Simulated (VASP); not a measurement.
# Si11RuN16 (a cell with a defect) in VASP: single point with PBE

Aim: the single point of Si11RuN16 (a cell with a defect) with PBE.

All numbers are computed with VASP 6.6.1; they aren't measurements. Logs are shortened: lines on timing, memory, paths and dates and some standing lists are left out, and cuts for length are marked.

## (1) The cell of the first run

The cell holds a defect, 28 atoms: a = 7.663 Å, b = 7.663 Å, c = 5.852 Å, α = 90.00°, β = 90.00°, γ = 120.00°.

## (2) Single point, PBE, collinear spin, ferromagnetic start

INCAR reads:

```
PREC = Accurate ; ENCUT = 520
EDIFF = 1E-6 ; ISMEAR = 0
SIGMA = 0.01 ; LREAL = F
LASPH = T ; NELM = 200
ALGO = Normal ; ISIF = 2
LWAVE = F ; LCHARG = T
ISPIN = 2 ; MAGMOM = 0 0 0 0 0 0 0 0 0 0 0 0 0 0 0 0 0 0 0 0 0 0 0 0 0 0 0 3
LORBIT = 11 ; NUPDOWN = 3.0
LMAXMIX = 4 ; GGA = PE
LELF = T ; LVHAR = T
NBANDS = 93 ; NELECT = 139.0
GGA_COMPAT = F
```

KPOINTS reads:

```
Automatic mesh
0
Gamma
  1 1 1
  0.25 0.25 0.25
```

POSCAR reads:

```
Si11RuN16
1.0
    7.6633883300      0.0000000000      0.0000000000
   -3.8316941700      6.6366889800      0.0000000000
    0.0000000000      0.0000000000      5.8522780000
Si N Ru
11 16 1
Direct
    0.2391157817      0.8253908198      0.3716926453
    0.3925577258      0.2224282996      0.1204917741
    0.8262664243      0.5913345051      0.1284915613
    0.1621987744      0.4048755554      0.3646352169
    0.5938352639      0.7656329917      0.3740963301
    0.7591498612      0.1731450480      0.1265595720
    0.2386438323      0.8299170877      0.8688542015
    0.8405246035      0.6020559562      0.6307637176
    0.1727257783      0.4096450161      0.8765647779
    0.5912198749      0.7615821150      0.8765504481
    0.7769900865      0.1719219503      0.6320757732
    0.3349983737      0.6615981809      0.3660866473
    0.6559212412      0.3310383792      0.1426294636
    0.9742140767      0.6758495790      0.3740333105
    0.3128053343      0.9668715034      0.1207886031
    0.6705206473      0.6974464158      0.1266504834
    0.2699308799      0.2616135012      0.3397642747
    0.0147704674      0.3490629519      0.1168902309
    0.7054133944      0.0284727616      0.3781149623
    0.3349558719      0.6677054362      0.8711247443
    0.7057452314      0.3469742440      0.6627804737
    0.9758109143      0.6859129564      0.8837807941
    0.3082305527      0.9586031759      0.6183203450
    0.6671359842      0.6907528790      0.6238463904
    0.3215610906      0.3074377369      0.8968440624
    0.0356784029      0.3331085673      0.6234097722
    0.7053866889      0.0240079109      0.8787887527
    0.4273269404      0.2640497971      0.5959103140
```

Potentials or basis: VASP PAW PBE potentials, release 64 (Si, N, Ru_pv).

Launch:

```
> cat potpaw_PBE.64/Si/POTCAR potpaw_PBE.64/N/POTCAR potpaw_PBE.64/Ru_pv/POTCAR > POTCAR
> mpirun -np 1 vasp_std > vasp.out
```

OUTCAR:

```text
PREC = Accurate
   ENCUT = 520
   EDIFF = 1E-6
   ISMEAR = 0
   LREAL = F
   LASPH = T
   NELM = 200
   ISIF = 2
   ISPIN = 2
   LORBIT = 11
   NUPDOWN = 3.0
   GGA = PE
   NELECT = 139.0

 ion  position               nearest neighbor table
   1  0.239  0.825  0.372-  23 1.69  15 1.74  12 1.74  14 1.76   7 2.91   7 2.94   4 2.97   5 2.97
                             2 3.04   8 3.05   3 3.09  28 3.20
   2  0.393  0.222  0.120-  25 1.67  17 1.70  15 1.74  13 1.76  28 2.80   7 3.01   6 3.02   1 3.04
                             9 3.06  28 3.08   4 3.10   3 3.11
   3  0.826  0.591  0.128-  14 1.74  16 1.75  22 1.75  13 1.76   8 2.91   8 2.94   6 2.98   5 3.07
                            10 3.08   1 3.09   2 3.11   7 3.14
   4  0.162  0.405  0.365-  17 1.68  26 1.73  12 1.74  18 1.75   9 2.86   1 2.97   9 3.00  11 3.01
                             6 3.02  28 3.05   5 3.07   2 3.10
   5  0.594  0.766  0.374-  12 1.73  16 1.74  19 1.75  24 1.76  10 2.91  10 2.94   1 2.97   3 3.07
                             4 3.07   6 3.08  11 3.09   8 3.13
   6  0.759  0.173  0.127-  18 1.74  13 1.75  27 1.76  19 1.76  11 2.90  11 2.96   3 2.98   2 3.02
                             4 3.02   5 3.08  10 3.11   9 3.12
   7  0.239  0.830  0.869-  23 1.70  15 1.73  20 1.73  22 1.75   1 2.91   1 2.94   8 3.00  10 3.00
                             9 3.00   2 3.01   3 3.14
   8  0.841  0.602  0.631-  21 1.70  22 1.74  14 1.75  24 1.77   3 2.91  28 2.93   3 2.94   7 3.00
                             1 3.05  11 3.08  10 3.09   5 3.13
   9  0.173  0.410  0.877-  25 1.68  20 1.73  26 1.74  18 1.76   4 2.86  10 2.98   4 3.00   7 3.00
[... 9 lines left out ...]
  16  0.671  0.697  0.127-   5 1.74  10 1.75   3 1.75
  17  0.270  0.262  0.340-   4 1.68   2 1.70  28 1.92
[... 8 lines left out ...]
  26  0.036  0.333  0.623-   4 1.73  11 1.73   9 1.74
  27  0.705  0.024  0.879-  11 1.75  10 1.75   6 1.76
  28  0.427  0.264  0.596-  17 1.92  21 1.94  25 2.03  23 2.05   2 2.80   8 2.93   4 3.05   2 3.08
                            11 3.10   9 3.15   1 3.20

  LATTYP: Found a hexagonal cell.
 ALAT       =     7.6633883300
 C/A-ratio  =     0.7636671597

  Lattice vectors:

 A1 = (   7.6633883300,   0.0000000000,   0.0000000000)
 A2 = (  -3.8316941700,   6.6366889800,   0.0000000000)
 A3 = (   0.0000000000,   0.0000000000,   5.8522780000)

Analysis of symmetry for initial positions (statically):
=====================================================================
 Subroutine PRICEL returns:
 Original cell was already a primitive cell.

 Routine SETGRP: Setting up the symmetry group for a
 hexagonal supercell.

 Subroutine GETGRP returns: Found  1 space group operations
 (whereof  1 operations were pure point group operations)
 out of a pool of 24 trial point group operations.

The static configuration has the point symmetry C_1 .

Analysis of symmetry for dynamics (positions and initial velocities):
=====================================================================
 Subroutine PRICEL returns:
 Original cell was already a primitive cell.

 Routine SETGRP: Setting up the symmetry group for a
 hexagonal supercell.

 Subroutine GETGRP returns: Found  1 space group operations
 (whereof  1 operations were pure point group operations)
 out of a pool of 24 trial point group operations.

The dynamic configuration has the point symmetry C_1 .

Analysis of structural, dynamic, and magnetic symmetry:
=====================================================================
 Subroutine PRICEL returns:
 Original cell was already a primitive cell.

 Routine SETGRP: Setting up the symmetry group for a
 hexagonal supercell.

 Subroutine GETGRP returns: Found  1 space group operations
 (whereof  1 operations were pure point group operations)
 out of a pool of 24 trial point group operations.

The overall configuration has the point symmetry C_1 .

 Subroutine INISYM returns: Found  1 space group operations
 (whereof  1 operations are pure point group operations),
 and found     1 'primitive' translations

----------------------------------------------------------------------------------------

                                     Primitive cell

  volume of cell :     297.6441

  direct lattice vectors                    reciprocal lattice vectors
     7.663388330  0.000000000  0.000000000     0.130490582  0.075338772  0.000000000
[... 108 lines left out ...]
   NGXF,Y,Z  is equivalent  to a cutoff of  26.03, 26.03, 27.27 a.u.
 SYSTEM =  unknown system
   PREC   = accura    normal or accurate (medium, high low for compatibility)
   ISTART =      0    job   : 0-new  1-cont  2-samecut
   ICHARG =      2    charge: 1-file 2-atom 10-const
   ISPIN  =      2    spin polarized calculation?
   LNONCOLLINEAR =      F non collinear calculations
   LSORBIT =      F    spin-orbit coupling
   LASPH  =      T    aspherical Exc in radial PAW
   ENCUT  =  520.0 eV  38.22 Ry    6.18 a.u.  14.25 14.25 10.88*2*pi/ulx,y,z
   NELM   =    200;   NELMIN=  2; NELMDL= -5     # of ELM steps
   EDIFF  = 0.1E-05   stopping-criterion for ELM
   LREAL  =      F    real-space projection
   EDIFFG = 0.1E-04   stopping-criterion for IOM
   NSW    =      0    number of steps for IOM
   IBRION =     -1    ionic relax: 0-MD 1-quasi-New 2-CG
   NFREE  =      0    steps in history (QN), initial steepest desc. (CG)
   ISIF   =      2    stress and relaxation
   ISYM   =      2    0-nonsym 1-usesym 2-fastsym
   POTIM  = 0.5000    time-step for ionic-motion
   TEBEG  =    0.0;   TEEND  =   0.0 temperature during run
   PSTRESS=    0.0 pullay stress
   NELECT =     139.0000    total number of electrons
   NUPDOWN=       3.0000    fix difference up-down
   EMIN   =  10.00;   EMAX   =-10.00  energy-range for DOS
   EFERMI =   0.00;   METHOD = LEGACY
   ISMEAR =     0;   SIGMA  =   0.01  broadening in eV -4-tet -1-fermi 0-gaus
   EFERMI_NEDOS =   21; number of points for ismear=-14 and -15
   IALGO  =     38    algorithm
   IMIX   =      4    mixing-type and parameters
     AMIX     =   0.40;   BMIX     =  1.00
     AMIX_MAG =   1.60;   BMIX_MAG =  1.00
  volume/ion in A,a.u.               =      10.63        71.74
  Fermi-wavevector in a.u.,A,eV,Ry     =   1.270128  2.400193 21.949246  1.613224
  Thomas-Fermi vector in A             =   2.403132
   LORBIT       =     11    0 simple, 1 ext, 2 COOP (PROOUT), +10 PAW based schemes
   GGA     = PE    functional components
   LHFCALC =     F    Hartree Fock is set to
   AEXX    =    0.0000 exact exchange contribution
   IVDW    =     0    specifies the selected vdW correction
   LEPSILON=     F    determine dielectric tensor
   LRPA    =     F    only Hartree local field effects (RPA)
 spin polarized calculation
 Gauss-broadening in eV      SIGMA  =   0.01
  energy-cutoff  :      520.00
  volume of cell :      297.64
 maximum number of plane-waves:      8005
 NGX is ok and might be reduce to    60
   NGX = 29   NGY = 29   NGZ = 21

 number of electron     138.9999999 magnetization       3.0000000

 Free energy of the ion-electron system (eV)
  ---------------------------------------------------
  ext. energy  EPLUGINS =         0.00000000
  ---------------------------------------------------
  free energy    TOTEN  =      -217.36243757 eV

  energy without entropy =     -217.36243757  energy(sigma->0) =     -217.36243757

 E-fermi :   8.0527     XC(G=0): -10.9139

 val. band max:        8.5931415126   @ k =   0.5000  -0.2500   0.2500
 cond. band min:       8.3384975085   @ k =   0.2500   0.5000   0.2500
 fundamental gap:     -0.2546440041
 Fermi energy:         8.6639417084

 spin component 1

 k-point     1 :       0.2500    0.2500    0.2500
  band No.  band energies     occupation
      1     -36.2610      1.00000
      2     -35.4823      1.00000
      3     -35.3314      1.00000
      4     -10.9601      1.00000
      5     -10.5537      1.00000
      6     -10.2113      1.00000
[... 493 lines left out ...]
     80      12.7365      0.00000
     81      12.9777      0.00000
 Fermi energy:         8.0526888761

 spin component 2

 k-point     1 :       0.2500    0.2500    0.2500
  band No.  band energies     occupation
      1     -34.6824      1.00000
      2     -34.0345      1.00000
      3     -33.8491      1.00000
      4     -10.9332      1.00000
      5     -10.5267      1.00000
      6     -10.1566      1.00000
[... 493 lines left out ...]
     80      12.8098      0.00000
     81      13.0205      0.00000
 [bands above 81 left out]

------------------------ aborting loop because EDIFF is reached ----------------------------------------

  FORCE on cell =-STRESS in cart. coord.  units (eV):
  Direction    XX          YY          ZZ          XY          YZ          ZX
  --------------------------------------------------------------------------------------
  -------------------------------------------------------------------------------------
  Total       29.0156619     20.0206463     22.0865719     -2.1845253      2.4155872      2.8529053
  in kB      156.1873358    107.7683982    118.8889932    -11.7590006     13.0027752     15.3567985
  external PRESSURE =     127.6149091 kB  Pullay stress =       0.0000000 kB

 VOLUME and BASIS-vectors are now :
 -----------------------------------------------------------------------------
  energy-cutoff  :      520.00
  volume of cell :      297.64
      direct lattice vectors                 reciprocal lattice vectors
     7.663388330  0.000000000  0.000000000     0.130490582  0.075338772  0.000000000
    -3.831694170  6.636688980  0.000000000     0.000000000  0.150677545  0.000000000
     0.000000000  0.000000000  5.852278000     0.000000000  0.000000000  0.170873632

 POSITION                                       TOTAL-FORCE (eV/Angst)
 -----------------------------------------------------------------------------------
     -1.33021      5.47786      2.17525        -0.074793     -0.039486      0.029400
      2.15605      1.47619      0.70515        -0.047113      0.089812     -0.042915
      4.06619      3.92450      0.75197         0.001474     -0.050254      0.006837
     -0.30837      2.68703      2.13395        -0.047817      0.008018      0.053650
      1.61712      5.08127      2.18932         0.025175     -0.086395      0.017724
      5.15422      1.14911      0.74066         0.062094      0.074624     -0.024863
[... 20 lines left out ...]
      5.31366      0.15933      5.14292        -0.024847      0.091285      0.028948
      2.26301      1.75242      3.48743        -0.083384     -0.025429      0.048917
 -----------------------------------------------------------------------------------
    total drift:                               -0.000238     -0.000224      0.000138

  FREE ENERGIE OF THE ION-ELECTRON SYSTEM (eV)
  ---------------------------------------------------
  free  energy   TOTEN  =      -217.3624375658 eV

  energy  without entropy=     -217.3624375658  energy(sigma->0) =     -217.36243757

 total charge

# of ion       s       p       d       tot
------------------------------------------
    1        0.683   0.985   0.000   1.667
    2        0.687   1.022   0.000   1.709
    3        0.675   0.960   0.000   1.635
    4        0.685   1.001   0.000   1.686
    5        0.676   0.969   0.000   1.646
    6        0.675   0.957   0.000   1.633
[... 20 lines left out ...]
   27        1.222   2.712   0.000   3.934
   28        0.356   6.332   6.002  12.689
--------------------------------------------------
tot         27.499  60.505   6.002  94.005

 magnetization (x)

# of ion       s       p       d       tot
------------------------------------------
    1        0.002   0.005   0.000   0.007
    2        0.002   0.004   0.000   0.006
    3        0.001   0.002   0.000   0.002
    4        0.007   0.010   0.000   0.017
    5        0.000   0.000   0.000   0.001
    6        0.000   0.001   0.000   0.002
[... 20 lines left out ...]
   27        0.001   0.001   0.000   0.002
   28        0.012   0.068   1.821   1.901
--------------------------------------------------
tot          0.070   0.540   1.821   2.431
```

It took 14 min on 1 thread of Intel Xeon (Emerald Rapids), shared host; peak memory 0.67 GiB.

Results:

| Item | Value |
| --- | --- |
| Free energy | -217.3624 eV |
| Largest force | 0.198 eV/Å |
| Net moment | 3.00 μB per cell |
| Site moments | Si +0.01, +0.00, +0.02 (each value once); N +0.01, +0.00, +0.12, +0.02, +0.08, +0.06 (each value once); Ru +1.90 μB |
| Valence electrons inside the program's atomic spheres | Si 1.67, 1.71, 1.64, 1.69, 1.65, 1.63, 1.68, 1.66 (each value once); N 3.96, 3.92, 3.94, 3.95, 3.93, 3.98, 3.89, 3.91 (each value once); Ru 12.69 |

Forces in eV/Å, atoms in the order of the input:
```
Si  -0.075 -0.039  0.029
Si  -0.047  0.090 -0.043
Si   0.001 -0.050  0.007
Si  -0.048  0.008  0.054
Si   0.025 -0.086  0.018
Si   0.062  0.075 -0.025
Si  -0.036 -0.035  0.040
Si   0.035 -0.010 -0.009
Si   0.011  0.041 -0.101
Si   0.015 -0.095  0.019
Si   0.111  0.065 -0.026
N   -0.002 -0.004  0.028
N    0.017  0.043 -0.048
N    0.087  0.057  0.067
N    0.010 -0.101 -0.047
N   -0.035  0.005  0.022
N    0.141  0.003 -0.139
N   -0.142 -0.093  0.087
N   -0.031  0.071  0.016
N   -0.070 -0.025  0.079
N    0.018  0.067 -0.084
N    0.059  0.036 -0.140
N   -0.001 -0.019 -0.004
N    0.001  0.032  0.030
N    0.069 -0.006  0.042
N   -0.069 -0.093  0.050
N   -0.025  0.091  0.029
Ru  -0.083 -0.025  0.049
```

Caveat: the k points lie up to 0.54 Å⁻¹ apart; the cell carries a net charge on a neutralising background, which shifts energy and pressure; the cell is charged against a uniform background, so pressure and absolute levels hang on convention; the total moment is fixed, so each spin has its own Fermi level and the state may be an excited one.
